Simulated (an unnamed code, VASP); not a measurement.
# Cross-check of Te2Pt (Moncheite) between VASP and the unnamed code

One calculation is typed for both programs; each brings its own data sets. How far apart do they land? The cell is taken from a series of runs on this material, whose earlier steps may have relaxed, scaled, displaced or heated it; both programs get it as it stands.

Method: plane waves, with VASP 6.6.1 beside it; PBE, in the unnamed code.

### Step 1. The starting structure

Symmetry: P-3m1, No. 164, trigonal system. Conventional cell: a = 4.092 Å, b = 4.092 Å, c = 5.354 Å, α = 90.00°, β = 90.00°, γ = 120.00°. Nearest to Te lie 3 Pt at 2.73 Å. Nearest to Pt lie 6 Te at 2.73 Å. Farther neighbours and most contacts between anions are not listed.

### Step 2. The unnamed code: zone-centre phonons, PBE

The unnamed code runs on its PAW soft_1 files.

Second derivatives magnify differences that forces hide, and they need a tight electronic threshold.

The input, input.yaml:

```yaml
crystal:
  lattice:
    - [4.0915265397, 0.0, 0.0]
    - [-2.0457632698, 3.5433659236, 0.0]
    - [0.0, 0.0, 5.3537283648]
  atoms:
    - { symbol: Te, position: [0.3333333333, 0.6666666667, 0.2542328033] }
    - { symbol: Te, position: [0.6666666667, 0.3333333333, 0.7457671967] }
    - { symbol: Pt, position: [0.0, 0.0, 0.0] }
kpoints:
  mp_grid: { grid: [4, 4, 4] }
hamiltonian:
  xc: pbe
  pseudopotentials: { kind: paw, paw: { folder: soft_1 } }
scf:
  occupations: { method: methfessel_paxton, width: 0.2 }
output:
  eigenvalues: true
phonons:
  method: dfpt
  qmesh: [2, 2, 2]
  temperatures: { t_max: 1000, t_step: 50 }
  qpath:
    path:
      - [[0.0, 0.0, 0.0], [0.5, 0.0, 0.0], [0.33333333, 0.33333333, 0.0], [0.0, 0.0, 0.0], [0.0, 0.0, 0.5], [0.5, 0.0, 0.5], [0.33333333, 0.33333333, 0.5], [0.0, 0.0, 0.5]]
      - [[0.5, 0.0, 0.5], [0.5, 0.0, 0.0]]
      - [[0.33333333, 0.33333333, 0.5], [0.33333333, 0.33333333, 0.0]]
    npoints: 10
```

The run is started by

```console
> dft run input.yaml --threads 4 --pin off --max-ram 12288MiB --backend cpu --events-out ev --progress --plain --runs-dir out
```

Numbers of over 12 decimals in the logs are rounded to 6 here.

Output:

```text
Warning: phonons: the dynamical matrix that this run interpolates holds no multipole term above the dipole-dipole one, and a site of this crystal is no centre of inversion, so its interpolated transverse optical and acoustic branches and sound speeds can stay off near Gamma, and the density of states and the thermodynamics with them. What a run solves at a wave vector of phonons.qpoints, Gamma apart, where the deck admits one, is free of this, and under fd what a larger phonons.supercell samples
Engine: dft, aarch64-unknown-linux-gnu
Pseudopotentials: kind: paw
Pseudopotential: Te, paw, valence charge 16, recommended cutoff 420 eV (normal), soft_1/Te.paw
Pseudopotential: Pt, paw, valence charge 18, recommended cutoff 420 eV (normal), soft_1/Pt.paw
Functional definition: PBE
  parameter kappa = 0.804
  parameter beta = 0.066725
  exchange = pbe_x(kappa = kappa, mu = beta*pi^2/3)
  correlation = pbe_c(beta = beta)
Crystal: 3 atoms, lattice volume = 77.617 Å³
Basis set: ecut = 420 eV, 1553 PW (Γ), exchange–correlation on 60×60×72 points (8 copies of the dense FFT grid, shifted against one another)
Bands: 30, of which v1, the nominal top of the filled ones, is band 25 counted from 1 (24 counted from 0)
Symmetry: 12 space group operations
k-points: 13 of 64
Non-local potential: Te, projectors of the file, l = 0: 2, l = 1: 2, l = 2: 2, l = 3: 1
Non-local potential: Pt, projectors of the file, l = 0: 3, l = 1: 2, l = 2: 2, l = 3: 1
PAW form: soft (Blöchl's): semilocal exchange-correlation on the pseudo side does not see the compensation charge
PAW one-centre angular grid: Te, 590 points (default); XC on 64 Gauss nodes
PAW one-centre angular grid: Pt, 590 points (default); XC on 64 Gauss nodes
Initial density: superposition of atomic densities (chi_scale 0.1, normalization cell, long waves kept (reshape's long-wave potential 0.01 eV rms))
Initial wavefunctions: pseudopotential atomic-orbital guess
Functional: x = pbe(κ = 0.804, μ = 0.219515), c = pbe(β = 0.066725)
SCF iter   1: F=—  HF=-26486.986106 eV  |F-HF|=—  |Δ(HF+E_count)|=         —  Δρ=7.68e-2  dr2=6.21e0  ethr=3.10e-3  ⟨swp⟩=7.2  Hψ=1759  notcnv=0
preconditioner: auto → LDOS  [insulator: Δε(μ)=0.358 eV  Ē_g=8.534 eV  σ=0.200 eV  W_gap=0.87  n_scr=22 (ndim 8)  ℏωp=19.8 eV  f_vac=0.010  D(μ)=0.67/eV (n_scr^D=2)  ε∞_Penn≈6.4  β→1.0]
SCF iter   2: F=—  HF=-26487.323289 eV  |F-HF|=—  |Δ(HF+E_count)|=   3.37e-1  S|Δr|=    0.00e0  Δρ=7.20e-2  dr2=6.24e0  ethr=3.10e-3  ⟨swp⟩=3.2  Hψ=969  notcnv=0  defer=6
SCF iter   3: F=—  HF=-26486.015350 eV  |F-HF|=—  |Δ(HF+E_count)|=    1.31e0  S|Δr|=    0.00e0  Δρ=4.59e-3  dr2=4.00e-2  ethr=3.10e-3  ⟨swp⟩=2.9  Hψ=890  notcnv=0  defer=6
SCF iter   4: F=—  HF=-26486.008833 eV  |F-HF|=—  |Δ(HF+E_count)|=   6.52e-3  S|Δr|=    0.00e0  Δρ=1.91e-3  dr2=3.82e-3  ethr=8.00e-5  ⟨swp⟩=2.5  Hψ=606  notcnv=0  defer=6
SCF iter   5: F=—  HF=-26486.007708 eV  |F-HF|=—  |Δ(HF+E_count)|=   1.12e-3  S|Δr|=    0.00e0  Δρ=5.49e-4  dr2=2.58e-4  ethr=7.65e-6  ⟨swp⟩=2.0  Hψ=695  notcnv=0  defer=6
SCF iter   6: F=—  HF=-26486.007659 eV  |F-HF|=—  |Δ(HF+E_count)|=   4.96e-5  S|Δr|=    0.00e0  Δρ=1.41e-4  dr2=1.83e-5  ethr=5.16e-7  ⟨swp⟩=2.2  Hψ=640  notcnv=0  defer=6
SCF iter   7: F=—  HF=-26486.007661 eV  |F-HF|=—  |Δ(HF+E_count)|=   2.92e-6  S|Δr|=    0.00e0  Δρ=2.59e-5  dr2=6.23e-7  ethr=3.67e-8  ⟨swp⟩=2.0  Hψ=476  notcnv=0  defer=6
SCF iter   8: F=—  HF=-26486.007667 eV  |F-HF|=—  |Δ(HF+E_count)|=   5.55e-6  S|Δr|=    0.00e0  Δρ=7.76e-6  dr2=5.50e-8  ethr=1.25e-9  ⟨swp⟩=2.0  Hψ=661  notcnv=0  defer=6
SCF iter   9: F=—  HF=-26486.007667 eV  |F-HF|=—  |Δ(HF+E_count)|=   1.16e-8  S|Δr|=    0.00e0  Δρ=1.61e-6  dr2=1.96e-9  ethr=1.10e-10  ⟨swp⟩=2.0  Hψ=656  notcnv=0  defer=6
SCF iter  10: F=—  HF=-26486.007667 eV  |F-HF|=—  |Δ(HF+E_count)|=   1.60e-9  S|Δr|=    0.00e0  Δρ=3.91e-7  dr2=1.72e-10  ethr=3.92e-12  ⟨swp⟩=2.0  Hψ=530  notcnv=0  defer=6
SCF iter  11: F=-26486.007667 eV  HF=-26486.007667 eV  |F-HF|=7.28e-12  |Δ(HF+E_count)|=  6.18e-11  S|Δr|=    0.00e0  Δρ=7.13e-8  dr2=4.77e-12  ethr=1.00e-12  ⟨swp⟩=9.1  Hψ=2159  notcnv=0
SCF 1 converged in 11 iterations: F = -26486.007667 eV  dr2 = 4.77e-12
  greatest PAW one-centre occupation: 1.000 electrons in one spin orbital (limit 2), on the Pt atom at site 2 (counted from 0), in its partial waves of l = 0
Initial density: read from a saved state, or passed on in memory by an earlier SCF of this step, an earlier step, the calling program or the single point that the run made first
iter 1 solved again at ethr=1.96e-7 eV; its pass at ethr=3.10e-3 eV (dr2=9.78e-5 eV) is discarded
SCF iter   1: F=—  HF=-26486.007667 eV  |F-HF|=—  |Δ(HF+E_count)|=         —  Δρ=2.38e-6  dr2=1.97e-9  ethr=1.96e-7  ⟨swp⟩=3.4  Hψ=2757  notcnv=0
eigensolver tolerance schedule: the retry pair's looser diagonalisation over-reported the residual by 49723.44 of it (diagonalisation noise at an unbounded share of the residual, at the tolerance the schedule requests for it); recorded, not acted on — ethr = c·dr2/N_el stays at c = 1.0e-1
preconditioner: auto → LDOS  [insulator: Δε(μ)=0.130 eV  Ē_g=8.735 eV  σ=0.200 eV  W_gap=0.51  n_scr=22 (ndim 8)  ℏωp=19.8 eV  f_vac=0.018  D(μ)=1.42/eV (n_scr^D=8)  ε∞_Penn≈6.1  β→1.0]
SCF iter   2: F=—  HF=-26486.007667 eV  |F-HF|=—  |Δ(HF+E_count)|=   2.03e-7  S|Δr|=    0.00e0  Δρ=3.50e-6  dr2=5.40e-9  ethr=3.93e-12  ⟨swp⟩=3.9  Hψ=1067  notcnv=0
SCF iter   3: F=—  HF=-26486.007667 eV  |F-HF|=—  |Δ(HF+E_count)|=   4.67e-9  S|Δr|=    0.00e0  Δρ=1.42e-6  dr2=7.00e-10  ethr=3.93e-12  ⟨swp⟩=2.0  Hψ=663  notcnv=0
SCF iter   4: F=—  HF=-26486.007667 eV  |F-HF|=—  |Δ(HF+E_count)|=  3.60e-10  S|Δr|=    0.00e0  Δρ=9.65e-7  dr2=3.32e-10  ethr=1.40e-12  ⟨swp⟩=2.0  Hψ=616  notcnv=0
SCF iter   5: F=—  HF=-26486.007667 eV  |F-HF|=—  |Δ(HF+E_count)|=  1.24e-10  S|Δr|=    0.00e0  Δρ=7.58e-7  dr2=2.05e-10  ethr=1.00e-12  ⟨swp⟩=1.0  Hψ=390  notcnv=0
SCF iter   6: F=—  HF=-26486.007667 eV  |F-HF|=—  |Δ(HF+E_count)|=  1.64e-10  S|Δr|=    0.00e0  Δρ=3.15e-7  dr2=3.56e-11  ethr=1.00e-12  ⟨swp⟩=2.1  Hψ=526  notcnv=0
SCF iter   7: F=-26486.007667 eV  HF=-26486.007667 eV  |F-HF|=0.00e0  |Δ(HF+E_count)|=  3.27e-11  S|Δr|=    0.00e0  Δρ=8.31e-8  dr2=2.19e-12  ethr=1.00e-12  ⟨swp⟩=3.5  Hψ=1316  notcnv=0
SCF 2 converged in 7 iterations: F = -26486.007667 eV  dr2 = 2.19e-12
phonons: the bands overlap, so this run is a metal and interpolates without the dipole-dipole term. If the crystal is really an insulator or semiconductor, its LO-TO splitting is missing
NSCF: frozen V_eff on 13 k-points
WARN: eigensolver did not converge (k=3): 1 band(s) unlocked after 20 sweeps at ethr=1.92e-12 eV (storage-precision floor; scheduled 1.00e-12 eV) (lowest unlocked band 29, counted from 0; max residual 9.55e-6 eV among the unlocked bands, 9.55e-6 eV over every band; other slots of this pass that fall short are told together in one closing line; warning suppressed until the next SCF loop or pass starts)
WARN: eigensolver did not converge in 3 slots of this pass, the one above among them; of largest residual over every band (k=12): 1 band(s) unlocked (lowest unlocked band 29, counted from 0; max residual 2.45e-5 eV among the unlocked bands, 2.45e-5 eV over every band); of lowest unlocked band (k=3): band 29
NSCF: frozen V_eff on 24 k-points
DFPT response loops at q = (0, 0, 0) (fractional): preconditioner auto → Kerker (q_TF=auto, 2.535 Å⁻¹) (partly filled bands, converged f_vac=0.018); β = 1.00, the filter's whole step (`scf.mixing.beta` (0.50) is not read by the response loops under this deck's `scf.mixing.preconditioner`; to damp them name `kerker` or `kerker_dos`, under which they read `scf.mixing.beta`, and type it under 1.00, their step now; both keys bind the ground state too); Broyden in place of MSR1
NSCF: frozen V_eff on 48 k-points
DFPT response loops at q = (0, 0, -0.5) (fractional): mixed as the last ones told, above
NSCF: frozen V_eff on 48 k-points
DFPT response loops at q = (0, -0.5, 0) (fractional): mixed as the last ones told, above
NSCF: frozen V_eff on 48 k-points
DFPT response loops at q = (0, -0.5, -0.5) (fractional): mixed as the last ones told, above
SCF converged after 11 iterations
Stability not checked: this state was not tested for a lower state beside it, because cold or Methfessel-Paxton smearing, or corrected tetrahedra, fill the levels in a way that the test cannot read (fill_not_monotonic; see scf.lower_state_search)
Free energy (F): -26486.007667 eV
Harris-Foulkes:  -26486.007667 eV  (|F-HF|=7.28e-12)
Internal energy: -26486.008284 eV  (E = F + TS)
E sigma→0 (E₀):  -26486.007821 eV
Entropy (-TS):   0.000617 eV (0.206 meV/atom)
Fermi energy:    12.765290 eV
--- Per-component energies (eV) ---
  E_band       = -744.606350
  E_kinetic    = 940.820943
  E_local      = -5400.235025  (includes V_loc(G=0)·N_el)
  E_nonlocal   = 333.458542
  E_hartree    = 2481.730497
  E_xc         = -477.775750
  E_vxc        = -475.882754  (∫ρ·V_xc dr)
  E_paw        = -18824.454058  (= ΣΔE_a)
  E_vpaw       = -1106.230169  (= ΣTr[D̂ρ^β])
  E_aug_tail   = 0.001233  (compensation charges beyond the density's cutoff)
  E_ewald      = -5539.554665
  E_smearing   = 0.000617  (= −TS)
  E_closure    = -0.000000  (closes the sum)
  Σ components = -26486.007667   (vs F -26486.007667, Δ=0.00e0)
--- Band table (eV; the first three rows and the last of 13) ---
  k-point 0: bands = [... 21 lower, 10.1494, 12.2233, 12.2233, 13.7616, 13.7616, 14.0141, 15.5905, 16.6517, ... 1 higher]
  k-point 1: bands = [... 21 lower, 10.2181, 11.8925, 11.8925, 12.6794, 14.2780, 14.2780, 16.0642, 17.5602, ... 1 higher]
  k-point 2: bands = [... 21 lower, 10.5119, 11.2027, 11.6410, 11.6410, 14.7912, 14.7912, 16.8521, 17.8452, ... 1 higher]
  k-point 12: bands = [... 21 lower, 9.4674, 9.9615, 10.1057, 10.6018, 14.4106, 14.5933, 17.5118, 18.4710, ... 1 higher]
--- Phonons (Γ-DFPT): 4 representative perturbations + reference (Σ response iterations 12) ---
  ASR residual: 1.353e-4 → 0.000e0 eV/Å²; symmetrization residual: 1.362e-5 eV/Å²
  ASR residual per site (eV/Å²): 1.35e-4 1.35e-4 4.99e-5
  Γ frequencies (cm⁻¹): 0.00 0.00 0.00 101.64 101.64 141.82 154.01 159.25 159.25
--- Phonons (arbitrary-q DFPT): 4 irreducible q on the 2×2×2 mesh ---
  q = [0.0000, 0.0000, 0.0000] (star 1, of the zone-centre solve; hermiticity 2.64e-6, symmetrization 1.86e-10): 0.00 0.00 0.00 101.64 101.64 141.82 154.01 159.25 159.25
  q = [0.0000, 0.0000, -0.5000] (star 1, 4 solved perturbations in 74 linear systems a pass and spin channel, the states on 24 of 64 k-point pairs; hermiticity 4.37e-5, symmetrization 2.17e-5): 30.69 30.69 43.52 115.10 115.10 141.87 160.95 166.06 166.06
  q = [0.0000, -0.5000, 0.0000] (star 3, 6 solved perturbations on 24 of 64 k-point pairs; hermiticity 4.65e-6, symmetrization 1.99e-10): 61.41 75.29 98.72 106.81 111.53 140.36 146.19 154.53 162.16
  q = [0.0000, -0.5000, -0.5000] (star 3, 6 solved perturbations on 24 of 64 k-point pairs; hermiticity 1.87e-5, symmetrization 6.63e-6): 64.37 68.01 95.36 109.21 114.62 143.44 148.88 155.33 160.15
  sum rule: each row above includes the acoustic sum rule's correction from the zone centre's row sums; it moved no ω² by more than (0.54 cm⁻¹)²
  mesh force constants: q→R imaginary residual 2.30e-17; ASR residual 1.353e-4 → 0.000e0 eV/Å²; symmetrization residual 3.553e-15 eV/Å²
  interpolated dispersion: 93 rows × 9 modes
  density of states and harmonic sums: on the 18×18×12 q-mesh, interpolated from the force constants of a 2×2×2 supercell (no non-analytic term)
  largest difference from the sums on the solved wave vectors: F 1.01e-1 eV, S 1.33e-4 and C_V 3.22e-5 eV/K
  zero-point energy: 0.063738 eV/cell   skipped modes (ω ≤ 0): 3   left out of the sums: 8.57e-5 of the cell's modes: C_V's classical limit lies that fraction below 3 k_B per atom; for a crystal, a wire or a layer, F and S can be off by more, and a phonons.interpolated_qmesh denser along its periods is the remedy for the sampling
```

The job ended after 27 s (4 threads of Arm Neoverse V2, shared host; peak memory 0.57 GiB).

[end of part 1 of 2]

[Lines on the potential files, build, host, timing and source positions are cut from VASP's logs without a mark.]

[Logs are printed without paths, hosts, clocks, repeated set-up lines and the standing remarks that a program may print on its own settings, such as how far it seeks lower states.]

[Hosts, paths, dates, database ids (printed as entryN), source tags and the programs' standing remarks are cut or masked in the printed files.]

[VASP runs that did not converge can be left out without a line of their own.]
